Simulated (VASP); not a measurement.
# InSb3 (Fm-3m) in VASP: settings compared

InSb3 is run at these levels: PBE, PBEsol; tasks: single point.

All numbers are computed with VASP 6.6.1; they aren't measurements. Logs are shortened: lines on timing, memory, paths and dates and some standing lists are left out, and cuts for length are marked.

## Step 1: The cell of the first run

The structure is cubic, space group Fm-3m (No. 225). Conventional cell: a = 7.589 Å, b = 7.589 Å, c = 7.589 Å, α = 90.00°, β = 90.00°, γ = 90.00°. In (site symmetry m-3m) has 14 Sb at 3.29 to 3.79 Å within 4.3 Å. Within 4.3 Å of Sb (site symmetry -43m) lie 4 In at 3.29 Å and 10 Sb at 3.29 to 3.79 Å. Sb (site symmetry m-3m) has 8 Sb at 3.29 Å and 6 In at 3.79 Å within 4.3 Å.

## Step 2: Single point, PBE

Contents of INCAR:

```
  ALGO = Normal
  EDIFF = 1E-6
  ENCUT = 500
  GGA = PE
  GGA_COMPAT = False
  ISIF = 2
  ISMEAR = -4
  LASPH = True
  LCHARG = False
  LREAL = False
  LWAVE = False
  NBANDS = 22
  NELM = 120
  PREC = Accurate
  SIGMA = 0.1
```

Contents of KPOINTS:

```
k-points
0
Gamma
  4 4 4
```

Contents of POSCAR:

```
InSb3
1.0
    0.0000000000      3.7945550000      3.7945550000
    3.7945550000      0.0000000000      3.7945550000
    3.7945550000      3.7945550000      0.0000000000
In Sb
1 3
Direct
    0.0000000000      0.0000000000      0.0000000000
    0.2500000000      0.2500000000      0.2500000000
    0.7500000000      0.7500000000      0.7500000000
    0.5000000000      0.5000000000      0.5000000000
```

Potentials or basis: VASP PAW PBE potentials, release 64 (In_d, Sb).

On the command line:

```
$ cat potpaw_PBE.64/In_d/POTCAR potpaw_PBE.64/Sb/POTCAR > POTCAR
$ mpirun -np 1 vasp_std > vasp.out
```

OUTCAR:

```text
EDIFF = 1E-6
   ENCUT = 500
   GGA = PE
   ISIF = 2
   ISMEAR = -4
   LASPH = True
   LREAL = False
   NELM = 120
   PREC = Accurate

 ion  position               nearest neighbor table
   1  0.000  0.000  0.000-   2 3.29   3 3.29   3 3.29   3 3.29   3 3.29   2 3.29   2 3.29   2 3.29
                             4 3.79   4 3.79   4 3.79   4 3.79   4 3.79   4 3.79
   2  0.250  0.250  0.250-   1 3.29   4 3.29   1 3.29   1 3.29   1 3.29   4 3.29   4 3.29   4 3.29

   3  0.750  0.750  0.750-   1 3.29   4 3.29   4 3.29   4 3.29   4 3.29   1 3.29   1 3.29   1 3.29

   4  0.500  0.500  0.500-   2 3.29   3 3.29   2 3.29   2 3.29   2 3.29   3 3.29   3 3.29   3 3.29
                             1 3.79   1 3.79   1 3.79   1 3.79   1 3.79   1 3.79

  LATTYP: Found a face centered cubic cell.
 ALAT       =     7.5891100000

  Lattice vectors:

 A1 = (   0.0000000000,   3.7945550000,   3.7945550000)
 A2 = (   3.7945550000,   0.0000000000,   3.7945550000)
 A3 = (   3.7945550000,   3.7945550000,   0.0000000000)

Analysis of symmetry for initial positions (statically):
=====================================================================
 Subroutine PRICEL returns:
 Original cell was already a primitive cell.

 Routine SETGRP: Setting up the symmetry group for a
 face centered cubic supercell.

 Subroutine GETGRP returns: Found 48 space group operations
 (whereof 48 operations were pure point group operations)
 out of a pool of 48 trial point group operations.

The static configuration has the point symmetry O_h .

Analysis of symmetry for dynamics (positions and initial velocities):
=====================================================================
 Subroutine PRICEL returns:
 Original cell was already a primitive cell.

 Routine SETGRP: Setting up the symmetry group for a
 face centered cubic supercell.

 Subroutine GETGRP returns: Found 48 space group operations
 (whereof 48 operations were pure point group operations)
 out of a pool of 48 trial point group operations.

The dynamic configuration has the point symmetry O_h .

 Subroutine INISYM returns: Found 48 space group operations
 (whereof 48 operations are pure point group operations),
 and found     1 'primitive' translations

----------------------------------------------------------------------------------------

                                     Primitive cell

  volume of cell :     109.2729

  direct lattice vectors                    reciprocal lattice vectors
     0.000000000  3.794555000  3.794555000    -0.131767757  0.131767757  0.131767757
     3.794555000  0.000000000  3.794555000     0.131767757 -0.131767757  0.131767757
     3.794555000  3.794555000  0.000000000     0.131767757  0.131767757 -0.131767757

  length of vectors
     5.366311144  5.366311144  5.366311144     0.228228449  0.228228449  0.228228449

  position of ions in fractional coordinates (direct lattice)
     0.000000000  0.000000000  0.000000000
     0.250000000  0.250000000  0.250000000
     0.750000000  0.750000000  0.750000000
     0.500000000  0.500000000  0.500000000

  ion indices of the primitive-cell ions
   primitive index   ion index
                 1           1
                 2           2
                 3           3
                 4           4

----------------------------------------------------------------------------------------

 KPOINTS: k-points

Automatic generation of k-mesh.
 Grid dimensions read from file:
 generate k-points for:    4    4    4

 Generating k-lattice:

  Cartesian coordinates                     Fractional coordinates (reciprocal lattice)
    -0.032941939  0.032941939  0.032941939     0.250000000  0.000000000  0.000000000
     0.032941939 -0.032941939  0.032941939     0.000000000  0.250000000  0.000000000
     0.032941939  0.032941939 -0.032941939     0.000000000  0.000000000  0.250000000

  Length of vectors
     0.057057112  0.057057112  0.057057112

  Shift w.r.t. Gamma in fractional coordinates (k-lattice)
     0.000000000  0.000000000  0.000000000

 TETIRR: Found      9 inequivalent tetrahedra from      384

 Subroutine IBZKPT returns following result:
 ===========================================

 Found      8 irreducible k-points:

 Following reciprocal coordinates:
            Coordinates               Weight
  0.000000  0.000000  0.000000      1.000000
  0.250000  0.000000  0.000000      8.000000
  0.500000  0.000000  0.000000      4.000000
  0.250000  0.250000  0.000000      6.000000
  0.500000  0.250000  0.000000     24.000000
 -0.250000  0.250000  0.000000     12.000000
  0.500000  0.500000  0.000000      3.000000
 -0.250000  0.500000  0.250000      6.000000
   k-points           NKPTS =      8   k-points in BZ     NKDIM =      8   number of bands    NBANDS=     22
   number of dos      NEDOS =    301   number of ions     NIONS =      4
   total plane-waves  NPLWV =  64000
   dimension x,y,z NGX =    40 NGY =   40 NGZ =   40
   dimension x,y,z NGXF=    80 NGYF=   80 NGZF=   80
   ions per type =               1   3
   NGX,Y,Z   is equivalent  to a cutoff of  12.39, 12.39, 12.39 a.u.
   NGXF,Y,Z  is equivalent  to a cutoff of  24.78, 24.78, 24.78 a.u.
 SYSTEM =  unknown system
   PREC   = accura    normal or accurate (medium, high low for compatibility)
   ISTART =      0    job   : 0-new  1-cont  2-samecut
   ICHARG =      2    charge: 1-file 2-atom 10-const
   ISPIN  =      1    spin polarized calculation?
   LNONCOLLINEAR =      F non collinear calculations
   LSORBIT =      F    spin-orbit coupling
   LASPH  =      T    aspherical Exc in radial PAW
   ENCUT  =  500.0 eV  36.75 Ry    6.06 a.u.   9.78  9.78  9.78*2*pi/ulx,y,z
   NELM   =    120;   NELMIN=  2; NELMDL= -5     # of ELM steps
   EDIFF  = 0.1E-05   stopping-criterion for ELM
   LREAL  =      F    real-space projection
   EDIFFG = 0.1E-04   stopping-criterion for IOM
   NSW    =      0    number of steps for IOM
   IBRION =     -1    ionic relax: 0-MD 1-quasi-New 2-CG
   NFREE  =      0    steps in history (QN), initial steepest desc. (CG)
   ISIF   =      2    stress and relaxation
   ISYM   =      2    0-nonsym 1-usesym 2-fastsym
   POTIM  = 0.5000    time-step for ionic-motion
   TEBEG  =    0.0;   TEEND  =   0.0 temperature during run
   PSTRESS=    0.0 pullay stress
   NELECT =      28.0000    total number of electrons
   NUPDOWN=      -1.0000    fix difference up-down
   EMIN   =  10.00;   EMAX   =-10.00  energy-range for DOS
   EFERMI =   0.00;   METHOD = LEGACY
   ISMEAR =    -4;   SIGMA  =   0.10  broadening in eV -4-tet -1-fermi 0-gaus
   EFERMI_NEDOS =   21; number of points for ismear=-14 and -15
   IALGO  =     38    algorithm
   IMIX   =      4    mixing-type and parameters
     AMIX     =   0.40;   BMIX     =  1.00
     AMIX_MAG =   1.60;   BMIX_MAG =  1.00
  volume/ion in A,a.u.               =      27.32       184.35
  Fermi-wavevector in a.u.,A,eV,Ry     =   1.039816  1.964968 14.710866  1.081218
  Thomas-Fermi vector in A             =   2.174364
   LORBIT       =      0    0 simple, 1 ext, 2 COOP (PROOUT), +10 PAW based schemes
   GGA     = PE    functional components
   LHFCALC =     F    Hartree Fock is set to
   AEXX    =    0.0000 exact exchange contribution
   IVDW    =     0    specifies the selected vdW correction
   LEPSILON=     F    determine dielectric tensor
   LRPA    =     F    only Hartree local field effects (RPA)
 non-spin polarized calculation
 Fermi weights with tetrahedron method witout Bloechl corrections
  energy-cutoff  :      500.00
  volume of cell :      109.27
 maximum number of plane-waves:      2788
   NGX = 19   NGY = 19   NGZ = 19

 number of electron      27.9999991 magnetization

 Free energy of the ion-electron system (eV)
  ---------------------------------------------------
  ext. energy  EPLUGINS =         0.00000000
  ---------------------------------------------------
  free energy    TOTEN  =       -13.77253649 eV

  energy without entropy =      -13.77253649  energy(sigma->0) =      -13.77253649

 E-fermi :   7.9944     XC(G=0): -10.1404

 val. band max:        8.8929171789   @ k =   0.5000   0.5000   0.0000
 cond. band min:       7.2822013388   @ k =   0.0000   0.0000   0.0000
 fundamental gap:     -1.6107158401
 Fermi energy:         7.9944292494

 k-point     1 :       0.0000    0.0000    0.0000
  band No.  band energies     occupation
      1      -6.6503      2.00000
      2      -6.6503      2.00000
      3      -6.6503      2.00000
      4      -6.6200      2.00000
      5      -6.6200      2.00000
      6      -4.2516      2.00000
[... 14 lines left out ...]
     21      14.6752      0.00000
     22      14.6752      0.00000

 k-point     2 :       0.2500    0.0000    0.0000
  band No.  band energies     occupation
      1      -6.6572      2.00000
      2      -6.6475      2.00000
      3      -6.6475      2.00000
      4      -6.6207      2.00000
      5      -6.6207      2.00000
      6      -3.7941      2.00000
[... 14 lines left out ...]
     21      12.9653      0.00000
     22      13.5739      0.00000

 k-point     3 :       0.5000    0.0000    0.0000
  band No.  band energies     occupation
      1      -6.6649      2.00000
      2      -6.6452      2.00000
      3      -6.6452      2.00000
      4      -6.6210      2.00000
      5      -6.6210      2.00000
      6      -2.7918      2.00000
[... 14 lines left out ...]
     21      13.6706      0.00000
     22      16.2646      0.00000

 k-point     4 :       0.2500    0.2500    0.0000
  band No.  band energies     occupation
      1      -6.6617      2.00000
      2      -6.6447      2.00000
      3      -6.6447      2.00000
      4      -6.6250      2.00000
      5      -6.6187      2.00000
      6      -3.6401      2.00000
[... 14 lines left out ...]
     21      12.7408      0.00000
     22      12.7408      0.00000

 k-point     5 :       0.5000    0.2500    0.0000
  band No.  band energies     occupation
      1      -6.6639      2.00000
      2      -6.6471      2.00000
      3      -6.6417      2.00000
      4      -6.6269      2.00000
      5      -6.6195      2.00000
      6      -2.6530      2.00000
[... 14 lines left out ...]
     21      13.1998      0.00000
     22      14.1891      0.00000

 k-point     6 :      -0.2500    0.2500    0.0000
  band No.  band energies     occupation
      1      -6.6571      2.00000
      2      -6.6518      2.00000
      3      -6.6441      2.00000
      4      -6.6226      2.00000
      5      -6.6219      2.00000
      6      -3.0592      2.00000
[... 14 lines left out ...]
     21      13.5143      0.00000
     22      14.7487      0.00000

 k-point     7 :       0.5000    0.5000    0.0000
  band No.  band energies     occupation
      1      -6.6733      2.00000
      2      -6.6387      2.00000
      3      -6.6387      2.00000
      4      -6.6322      2.00000
      5      -6.6175      2.00000
      6      -2.0600      2.00000
[... 14 lines left out ...]
     21      13.0178      0.00000
     22      13.3546      0.00000

 k-point     8 :      -0.2500    0.5000    0.2500
  band No.  band energies     occupation
      1      -6.6568      2.00000
      2      -6.6568      2.00000
      3      -6.6387      2.00000
      4      -6.6285      2.00000
      5      -6.6201      2.00000
      6      -1.7063      2.00000
[... 14 lines left out ...]
     21      12.0949      0.00000
     22      15.7944      0.00000

------------------------ aborting loop because EDIFF is reached ----------------------------------------

  FORCE on cell =-STRESS in cart. coord.  units (eV):
  Direction    XX          YY          ZZ          XY          YZ          ZX
  --------------------------------------------------------------------------------------
  -------------------------------------------------------------------------------------
  Total       -0.0882410     -0.0882410     -0.0882410      0.0000000      0.0000000      0.0000000
  in kB       -1.2938042     -1.2938042     -1.2938042      0.0000000      0.0000000      0.0000000
  external PRESSURE =      -1.2938042 kB  Pullay stress =       0.0000000 kB

 VOLUME and BASIS-vectors are now :
 -----------------------------------------------------------------------------
  energy-cutoff  :      500.00
  volume of cell :      109.27
      direct lattice vectors                 reciprocal lattice vectors
     0.000000000  3.794555000  3.794555000    -0.131767757  0.131767757  0.131767757
     3.794555000  0.000000000  3.794555000     0.131767757 -0.131767757  0.131767757
     3.794555000  3.794555000  0.000000000     0.131767757  0.131767757 -0.131767757

 POSITION                                       TOTAL-FORCE (eV/Angst)
 -----------------------------------------------------------------------------------
      0.00000      0.00000      0.00000        -0.000000     -0.000000     -0.000000
      1.89728      1.89728      1.89728         0.000000     -0.000000      0.000000
      5.69183      5.69183      5.69183         0.000000      0.000000      0.000000
      3.79455      3.79455      3.79455        -0.000000     -0.000000     -0.000000
 -----------------------------------------------------------------------------------
    total drift:                               -0.000000      0.000000      0.000000

  FREE ENERGIE OF THE ION-ELECTRON SYSTEM (eV)
  ---------------------------------------------------
  free  energy   TOTEN  =       -13.7725364915 eV

  energy  without entropy=      -13.7725364915  energy(sigma->0) =      -13.77253649
```

Run time: 23 s. Hardware: 1 thread of Intel Xeon (Emerald Rapids), shared host; peak memory 0.24 GiB.

What came out:

```
Free energy            : -13.7725 eV
Pressure               : -0.1 GPa
Band gap on the k mesh : zero (bands 14 and 15 overlap by 3.54 eV)
```

Caveat: spin-orbit coupling is left out, which moves the levels of the heavy elements; tetrahedron occupations give inexact forces and stress in metals.

(Continued in part 2 of 2.)

The gap in the log of VASP goes by the Fermi energy; the results here count the filled bands.